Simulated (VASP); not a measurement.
# Ir2Pb2O7: structure and properties in VASP, part 4 of 7

What structure does Ir2Pb2O7 take at this level, and what are its properties? Left out of this account: 1 further run (core levels: core levels are not valid at this level). The start is a computed cell from the Materials Project.

VASP 6.6.1; r2SCAN; plane waves and PAW (Ir, Pb_d, O).

So far, gap on the k-mesh (eV): step 2 (relaxing cell and atoms (r2SCAN)) 0.208; step 5 (density of states (r2SCAN)) 0.207.

## (6) Volume scan with r2SCAN

An equation of state needs energies on both sides of the minimum, all on one mesh and cutoff.

Contents of INCAR:

```
SYSTEM = Ir2Pb2O7
PREC = Accurate
ENCUT = 520
EDIFF = 1E-06
NELM = 100
ISMEAR = 0
SIGMA = 0.05
LREAL = Auto
ALGO = Normal
METAGGA = R2SCAN
LASPH = .TRUE.
NBANDS = 110
LORBIT = 11
LWAVE = .FALSE.
LCHARG = .FALSE.
KPAR = 8
ISIF = 2
```

Contents of POSCAR:

```
Ir2Pb2O7
1.0
    0.0000000000      5.0449233076      5.0449233076
    5.0449233076      0.0000000000      5.0449233076
    5.0449233076      5.0449233076      0.0000000000
Ir Pb O
4 4 14
Direct
    0.6250000000      0.1250000000      0.1250000000
    0.1250000000      0.6250000000      0.1250000000
    0.1250000000      0.1250000000      0.6250000000
    0.1250000000      0.1250000000      0.1250000000
    0.1250000000      0.6250000000      0.6250000000
    0.6250000000      0.1250000000      0.6250000000
    0.6250000000      0.6250000000      0.1250000000
    0.6250000000      0.6250000000      0.6250000000
    0.2053668139      0.2053668139      0.7946331861
    0.7946331861      0.7946331861      0.2053668139
    0.2053668139      0.7946331861      0.2053668139
    0.7946331861      0.2053668139      0.7946331861
    0.7946331861      0.2053668139      0.2053668139
    0.2053668139      0.7946331861      0.7946331861
    0.0446331861      0.0446331861      0.4553668139
    0.4553668139      0.4553668139      0.0446331861
    0.0446331861      0.4553668139      0.0446331861
    0.4553668139      0.0446331861      0.4553668139
    0.4553668139      0.0446331861      0.0446331861
    0.0446331861      0.4553668139      0.4553668139
    0.7500000000      0.7500000000      0.7500000000
    0.5000000000      0.5000000000      0.5000000000
```

Contents of KPOINTS:

```
Automatic mesh
0
Gamma
4 4 4
0 0 0
```

Potentials, in the order of the species: Ir, Pb_d and O (PBE family, release 64).

Command:

```bash
mpirun -np 8 vasp_std
```

The log of the run:

```text
[... set-up lines as in an earlier step ...]
 entering main loop
       N       E                     dE             d eps       ncg     rms          rms(c)
DAV:   1     0.243445807755E+04    0.24345E+04   -0.82183E+04  1760   0.194E+03
DAV:   2    -0.363551567873E+02   -0.24708E+04   -0.23483E+04  1784   0.593E+02
DAV:   3    -0.562994429560E+03   -0.52664E+03   -0.48418E+03  1972   0.282E+02
DAV:   4    -0.621124922489E+03   -0.58130E+02   -0.55466E+02  2400   0.971E+01
DAV:   5    -0.623296763509E+03   -0.21718E+01   -0.21448E+01  2368   0.203E+01    0.802E+01
DAV:   6    -0.549240771217E+03    0.74056E+02   -0.11760E+02  2688   0.679E+01    0.585E+01
DAV:   7    -0.541390366292E+03    0.78504E+01   -0.25378E+01  2504   0.448E+01    0.208E+01
DAV:   8    -0.541413814558E+03   -0.23448E-01   -0.40527E+00  2496   0.111E+01    0.970E+00
DAV:   9    -0.541475616269E+03   -0.61802E-01   -0.85730E-01  2172   0.398E+00    0.163E+00
DAV:  10    -0.541497368236E+03   -0.21752E-01   -0.22226E-01  2552   0.253E+00    0.865E-01
DAV:  11    -0.541488007669E+03    0.93606E-02   -0.32727E-02  2284   0.109E+00    0.486E-01
DAV:  12    -0.541489159128E+03   -0.11515E-02   -0.15934E-02  2288   0.430E-01    0.130E-01
DAV:  13    -0.541489378267E+03   -0.21914E-03   -0.13427E-03  2308   0.192E-01    0.144E-01
DAV:  14    -0.541489315288E+03    0.62980E-04   -0.17362E-04  2296   0.790E-02    0.667E-02
DAV:  15    -0.541489309608E+03    0.56793E-05   -0.79859E-05  2208   0.323E-02    0.182E-02
DAV:  16    -0.541489307922E+03    0.16862E-05   -0.47853E-06  1968   0.139E-02    0.126E-02
DAV:  17    -0.541489305591E+03    0.23307E-05   -0.51817E-06  1880   0.100E-02    0.220E-03
DAV:  18    -0.541489305363E+03    0.22832E-06   -0.86606E-07  1080   0.434E-03
   1 F= -.54148931E+03 E0= -.54148931E+03  d E =-.312480E-07
```

Elapsed: 3.6 min, on 8 MPI ranks of Intel Xeon Platinum 8488C (Sapphire Rapids), shared host; peak memory 4.2 GiB.

From OUTCAR (step 6):

```text
   ENCUT  =  520.0 eV  38.22 Ry    6.18 a.u.  13.27 13.27 13.27*2*pi/ulx,y,z

   NELECT =     176.0000    total number of electrons

 E-fermi :   7.3234

 k-point     1 :       0.0000    0.0000    0.0000
  band No.  band energies     occupation
    ...
     84       6.1483      2.00000
     85       6.1483      2.00000
     86       6.6655      2.00000
     87       6.6655      2.00000
     88       6.6655      2.00000
     89       7.4838      0.00001
     90       8.9341      0.00000
     91       8.9341      0.00000
     92       8.9341      0.00000
     93      10.3338      0.00000
    ...

  Total       24.2342227     24.2342227     24.2342227     -0.0000000      0.0000000     -0.0000000
  in kB      151.1979754    151.1979754    151.1979754     -0.0000000      0.0000000     -0.0000000
  external PRESSURE =     151.1979754 kB  Pullay stress =       0.0000000 kB

 POSITION                                       TOTAL-FORCE (eV/Angst)
 -----------------------------------------------------------------------------------
      1.26123      3.78369      3.78369         0.000000     -0.000000      0.000000
      3.78369      1.26123      3.78369         0.000000     -0.000000      0.000000
      3.78369      3.78369      1.26123         0.000000     -0.000000      0.000000
      1.26123      1.26123      1.26123         0.000000     -0.000000      0.000000
      6.30615      3.78369      3.78369         0.000000     -0.000000      0.000000
      3.78369      6.30615      3.78369         0.000000     -0.000000      0.000000
      3.78369      3.78369      6.30615         0.000000     -0.000000      0.000000
      6.30615      6.30615      6.30615         0.000000     -0.000000      0.000000
      5.04492      5.04492      2.07212         0.000000     -0.000000      0.513978
      5.04492      5.04492      8.01773         0.000000     -0.000000     -0.513978
      5.04492      2.07212      5.04492         0.000000      0.513978      0.000000
      5.04492      8.01773      5.04492         0.000000     -0.513978      0.000000
      2.07212      5.04492      5.04492         0.513978     -0.000000      0.000000
      8.01773      5.04492      5.04492        -0.513978     -0.000000      0.000000
      2.52246      2.52246      0.45034         0.000000     -0.000000     -0.513978
      2.52246      2.52246      4.59458         0.000000     -0.000000      0.513978
      2.52246      0.45034      2.52246         0.000000     -0.513978     -0.000000
      2.52246      4.59458      2.52246         0.000000      0.513978     -0.000000
      0.45034      2.52246      2.52246        -0.513978     -0.000000     -0.000000
      4.59458      2.52246      2.52246         0.513978     -0.000000     -0.000000
      7.56738      7.56738      7.56738         0.000000     -0.000000      0.000000
      5.04492      5.04492      5.04492         0.000000     -0.000000      0.000000
 -----------------------------------------------------------------------------------
    total drift:                                0.000000      0.000000      0.000000

  FREE ENERGIE OF THE ION-ELECTRON SYSTEM (eV)
  ---------------------------------------------------
  free  energy   TOTEN  =      -541.4893053631 eV

  energy  without entropy=     -541.4893053319  energy(sigma->0) =     -541.48930535

[... 5 parts as in an earlier step ...]

[... 11 further parts left out ...]
```

The scan keeps the cell's shape and the fractional positions fixed.

Numbers from this step:

- SCF cycles: 18
- bands: 110
- irreducible k-points: 8
- free energy (TOTEN): -541.4893 eV
- Fermi energy: 7.323 eV
- pressure: 15.12 GPa
- gap on the k-mesh: 0.3336 eV
- least direct gap on the k-mesh: 0.6557 eV

Force by atom:

| atom | x (eV/Å) | y (eV/Å) | z (eV/Å) | size |
| --- | --- | --- | --- | --- |
| Ir1 | 0.000 | 0.000 | 0.000 | 0.000 |
| Ir2 | 0.000 | 0.000 | 0.000 | 0.000 |
| Ir3 | 0.000 | 0.000 | 0.000 | 0.000 |
| Ir4 | 0.000 | 0.000 | 0.000 | 0.000 |
| Pb5 | 0.000 | 0.000 | 0.000 | 0.000 |
| Pb6 | 0.000 | 0.000 | 0.000 | 0.000 |
| Pb7 | 0.000 | 0.000 | 0.000 | 0.000 |
| Pb8 | 0.000 | 0.000 | 0.000 | 0.000 |
| O9 | 0.000 | 0.000 | 0.514 | 0.514 |
| O10 | 0.000 | 0.000 | -0.514 | 0.514 |
| O11 | 0.000 | 0.514 | 0.000 | 0.514 |
| O12 | 0.000 | -0.514 | 0.000 | 0.514 |
| O13 | 0.514 | 0.000 | 0.000 | 0.514 |
| O14 | -0.514 | 0.000 | 0.000 | 0.514 |
| O15 | 0.000 | 0.000 | -0.514 | 0.514 |
| O16 | 0.000 | 0.000 | 0.514 | 0.514 |
| O17 | 0.000 | -0.514 | 0.000 | 0.514 |
| O18 | 0.000 | 0.514 | 0.000 | 0.514 |
| O19 | -0.514 | 0.000 | 0.000 | 0.514 |
| O20 | 0.514 | 0.000 | 0.000 | 0.514 |
| O21 | 0.000 | 0.000 | 0.000 | 0.000 |
| O22 | 0.000 | 0.000 | 0.000 | 0.000 |

The pressure here is 15.12 GPa.

## (7) Volume scan with r2SCAN (run 2)

INCAR is that of step 6.

Edit POSCAR of step 6 so:

```diff
@@ -2,5 +2,5 @@
 1.0
-    0.0000000000      5.0449233076      5.0449233076
-    5.0449233076      0.0000000000      5.0449233076
-    5.0449233076      5.0449233076      0.0000000000
+    0.0000000000      5.0804521071      5.0804521071
+    5.0804521071      0.0000000000      5.0804521071
+    5.0804521071      5.0804521071      0.0000000000
 Ir Pb O
```

KPOINTS is that of step 6.

Command:

```bash
mpirun -np 8 vasp_std
```

The log of the run:

```text
[... set-up lines as in an earlier step ...]
 entering main loop
       N       E                     dE             d eps       ncg     rms          rms(c)
DAV:   1     0.243883103932E+04    0.24388E+04   -0.81660E+04  1760   0.193E+03
DAV:   2    -0.309287904475E+02   -0.24698E+04   -0.23494E+04  1784   0.590E+02
DAV:   3    -0.559955251814E+03   -0.52903E+03   -0.48308E+03  1940   0.283E+02
DAV:   4    -0.622217073274E+03   -0.62262E+02   -0.59795E+02  2432   0.987E+01
DAV:   5    -0.624329358469E+03   -0.21123E+01   -0.20879E+01  2368   0.201E+01    0.765E+01
DAV:   6    -0.550313344311E+03    0.74016E+02   -0.12071E+02  2712   0.679E+01    0.589E+01
DAV:   7    -0.541700298001E+03    0.86130E+01   -0.25290E+01  2532   0.445E+01    0.200E+01
DAV:   8    -0.541864983353E+03   -0.16469E+00   -0.44581E+00  2466   0.111E+01    0.100E+01
DAV:   9    -0.541896233308E+03   -0.31250E-01   -0.84494E-01  2156   0.423E+00    0.179E+00
DAV:  10    -0.541921788226E+03   -0.25555E-01   -0.25127E-01  2474   0.256E+00    0.821E-01
DAV:  11    -0.541915178816E+03    0.66094E-02   -0.29458E-02  2370   0.109E+00    0.519E-01
DAV:  12    -0.541916209875E+03   -0.10311E-02   -0.11771E-02  2154   0.379E-01    0.136E-01
DAV:  13    -0.541916512158E+03   -0.30228E-03   -0.15162E-03  2484   0.200E-01    0.112E-01
DAV:  14    -0.541916410131E+03    0.10203E-03   -0.26268E-04  2458   0.101E-01    0.670E-02
DAV:  15    -0.541916408016E+03    0.21152E-05   -0.72770E-05  2164   0.309E-02    0.250E-02
DAV:  16    -0.541916405579E+03    0.24366E-05   -0.60696E-06  2074   0.180E-02    0.148E-02
DAV:  17    -0.541916403396E+03    0.21835E-05   -0.45432E-06  1626   0.911E-03    0.266E-03
DAV:  18    -0.541916402889E+03    0.50682E-06   -0.80197E-07  1006   0.432E-03
   1 F= -.54191640E+03 E0= -.54191640E+03  d E =-.503639E-06
```

Elapsed: 3.1 min, on 8 MPI ranks; peak memory 4.2 GiB.

From OUTCAR (step 7):

```text
   ENCUT  =  520.0 eV  38.22 Ry    6.18 a.u.  13.36 13.36 13.36*2*pi/ulx,y,z

   NELECT =     176.0000    total number of electrons

 E-fermi :   6.9643

 k-point     1 :       0.0000    0.0000    0.0000
  band No.  band energies     occupation
    ...
     84       5.8301      2.00000
     85       5.8301      2.00000
     86       6.3471      2.00000
     87       6.3471      2.00000
     88       6.3471      2.00000
     89       7.1014      0.00011
     90       8.5178      0.00000
     91       8.5178      0.00000
     92       8.5178      0.00000
     93       9.8765      0.00000
    ...

  Total       15.5985294     15.5985294     15.5985294     -0.0000000      0.0000000      0.0000000
  in kB       95.2921569     95.2921569     95.2921569     -0.0000000      0.0000000      0.0000000
  external PRESSURE =      95.2921569 kB  Pullay stress =       0.0000000 kB

 POSITION                                       TOTAL-FORCE (eV/Angst)
 -----------------------------------------------------------------------------------
      1.27011      3.81034      3.81034         0.000000     -0.000000      0.000000
      3.81034      1.27011      3.81034         0.000000     -0.000000      0.000000
      3.81034      3.81034      1.27011         0.000000     -0.000000      0.000000
      1.27011      1.27011      1.27011         0.000000     -0.000000      0.000000
      6.35057      3.81034      3.81034         0.000000     -0.000000      0.000000
      3.81034      6.35057      3.81034         0.000000     -0.000000      0.000000
      3.81034      3.81034      6.35057         0.000000     -0.000000      0.000000
      6.35057      6.35057      6.35057         0.000000     -0.000000      0.000000
      5.08045      5.08045      2.08671         0.000000     -0.000000      0.322660
      5.08045      5.08045      8.07419         0.000000     -0.000000     -0.322660
      5.08045      2.08671      5.08045         0.000000      0.322660      0.000000
      5.08045      8.07419      5.08045         0.000000     -0.322660      0.000000
      2.08671      5.08045      5.08045         0.322660     -0.000000      0.000000
      8.07419      5.08045      5.08045        -0.322660     -0.000000      0.000000
      2.54023      2.54023      0.45351         0.000000     -0.000000     -0.322660
      2.54023      2.54023      4.62694         0.000000     -0.000000      0.322660
      2.54023      0.45351      2.54023         0.000000     -0.322660      0.000000
      2.54023      4.62694      2.54023         0.000000      0.322660      0.000000
      0.45351      2.54023      2.54023        -0.322660     -0.000000      0.000000
      4.62694      2.54023      2.54023         0.322660     -0.000000      0.000000
      7.62068      7.62068      7.62068         0.000000     -0.000000      0.000000
      5.08045      5.08045      5.08045         0.000000     -0.000000      0.000000
 -----------------------------------------------------------------------------------
    total drift:                                0.000000      0.000000      0.000000

  FREE ENERGIE OF THE ION-ELECTRON SYSTEM (eV)
  ---------------------------------------------------
  free  energy   TOTEN  =      -541.9164028888 eV

  energy  without entropy=     -541.9164023852  energy(sigma->0) =     -541.91640264

[... 5 parts as in an earlier step ...]

[... 11 further parts left out ...]
```

This step gave:

```yaml
free_energy_toten: -541.9164 eV
fermi_energy: 6.964 eV
pressure: 9.529 GPa
gap_on_the_k_mesh: 0.2889 eV
least_direct_gap_on_the_k_mesh: 0.6150 eV
```

Force by atom:

```
atom  x (eV/Å)  y (eV/Å)  z (eV/Å)   size
 Ir1     0.000     0.000     0.000  0.000
 Ir2     0.000     0.000     0.000  0.000
 Ir3     0.000     0.000     0.000  0.000
 Ir4     0.000     0.000     0.000  0.000
 Pb5     0.000     0.000     0.000  0.000
 Pb6     0.000     0.000     0.000  0.000
 Pb7     0.000     0.000     0.000  0.000
 Pb8     0.000     0.000     0.000  0.000
  O9     0.000     0.000     0.323  0.323
 O10     0.000     0.000    -0.323  0.323
 O11     0.000     0.323     0.000  0.323
 O12     0.000    -0.323     0.000  0.323
 O13     0.323     0.000     0.000  0.323
 O14    -0.323     0.000     0.000  0.323
 O15     0.000     0.000    -0.323  0.323
 O16     0.000     0.000     0.323  0.323
 O17     0.000    -0.323     0.000  0.323
 O18     0.000     0.323     0.000  0.323
 O19    -0.323     0.000     0.000  0.323
 O20     0.323     0.000     0.000  0.323
 O21     0.000     0.000     0.000  0.000
 O22     0.000     0.000     0.000  0.000
```

The pressure falls from 15.12 to 9.53 GPa.

The run ends at a pressure of 9.53 GPa, with forces up to 0.32 eV/Å.

## (8) Volume scan with r2SCAN (run 3)

INCAR is that of step 7.

Edit POSCAR of step 7 so:

```diff
@@ -2,5 +2,5 @@
 1.0
-    0.0000000000      5.0804521071      5.0804521071
-    5.0804521071      0.0000000000      5.0804521071
-    5.0804521071      5.0804521071      0.0000000000
+    0.0000000000      5.1154908151      5.1154908151
+    5.1154908151      0.0000000000      5.1154908151
+    5.1154908151      5.1154908151      0.0000000000
 Ir Pb O
```

KPOINTS is that of step 7.

Command:

```bash
mpirun -np 8 vasp_std
```

The log of the run:

```text
[... set-up lines as in an earlier step ...]
 entering main loop
       N       E                     dE             d eps       ncg     rms          rms(c)
DAV:   1     0.238748871892E+04    0.23875E+04   -0.81978E+04  1760   0.192E+03
DAV:   2    -0.473569406674E+02   -0.24348E+04   -0.23167E+04  1808   0.581E+02
DAV:   3    -0.561199751903E+03   -0.51384E+03   -0.46764E+03  1954   0.278E+02
DAV:   4    -0.622819386632E+03   -0.61620E+02   -0.58798E+02  2416   0.963E+01
[...]
DAV:  16    -0.542161211359E+03    0.37113E-05   -0.82057E-06  2218   0.201E-02    0.120E-02
DAV:  17    -0.542161209797E+03    0.15621E-05   -0.34849E-06  1488   0.895E-03    0.240E-03
DAV:  18    -0.542161209228E+03    0.56922E-06   -0.10601E-06  1066   0.501E-03
   1 F= -.54216121E+03 E0= -.54216121E+03  d E =-.469835E-05
```

It took 2.7 min on 8 MPI ranks; peak memory 4.2 GiB; 21 min of CPU time.

From OUTCAR (step 8):

```text
  Total        7.4298733      7.4298733      7.4298733      0.0000000      0.0000000     -0.0000000
  in kB       44.4631334     44.4631334     44.4631334      0.0000000      0.0000000     -0.0000000
  external PRESSURE =      44.4631334 kB  Pullay stress =       0.0000000 kB

 POSITION                                       TOTAL-FORCE (eV/Angst)
 -----------------------------------------------------------------------------------
      1.27887      3.83662      3.83662        -0.000000     -0.000000     -0.000000
      3.83662      1.27887      3.83662        -0.000000     -0.000000     -0.000000
      3.83662      3.83662      1.27887        -0.000000     -0.000000     -0.000000
      1.27887      1.27887      1.27887        -0.000000     -0.000000     -0.000000
      6.39436      3.83662      3.83662        -0.000000     -0.000000     -0.000000
      3.83662      6.39436      3.83662        -0.000000     -0.000000     -0.000000
      3.83662      3.83662      6.39436        -0.000000     -0.000000     -0.000000
      6.39436      6.39436      6.39436        -0.000000     -0.000000     -0.000000
      5.11549      5.11549      2.10110        -0.000000     -0.000000      0.150113
      5.11549      5.11549      8.12988        -0.000000     -0.000000     -0.150113
      5.11549      2.10110      5.11549        -0.000000      0.150113     -0.000000
      5.11549      8.12988      5.11549        -0.000000     -0.150113     -0.000000
      2.10110      5.11549      5.11549         0.150113     -0.000000     -0.000000
      8.12988      5.11549      5.11549        -0.150113     -0.000000     -0.000000
[...]
-----------------------------------------------------------------------------------
    total drift:                                0.000000      0.000000      0.000000

  FREE ENERGIE OF THE ION-ELECTRON SYSTEM (eV)
  ---------------------------------------------------
  free  energy   TOTEN  =      -542.1612092282 eV

  energy  without entropy=     -542.1612045298  energy(sigma->0) =     -542.16120688

[... 1 part as in an earlier step ...]

[... 2 further parts left out ...]
[key lines of the parts left out:]
E-fermi :   6.6208
```

The pressure falls from 9.53 to 4.45 GPa.

The run ends at a pressure of 4.45 GPa, with forces up to 0.15 eV/Å.

[end of part 4 of 7]

[Lines on the potential files, build, host, timing and source positions are cut from VASP's logs without a mark.]

[Logs are printed without paths, hosts, clocks, repeated set-up lines and the standing remarks that a program may print on its own settings, such as how far it seeks lower states.]

[Hosts, paths, dates, database ids (printed as entryN), source tags and the programs' standing remarks are cut or masked in the printed files.]

[A measured line is paired with the nearest computed mode of its activity, which favours agreement.]

[In band tables of VASP the shares of atoms and orbitals are scaled to a sum of 1 inside the atoms' spheres.]
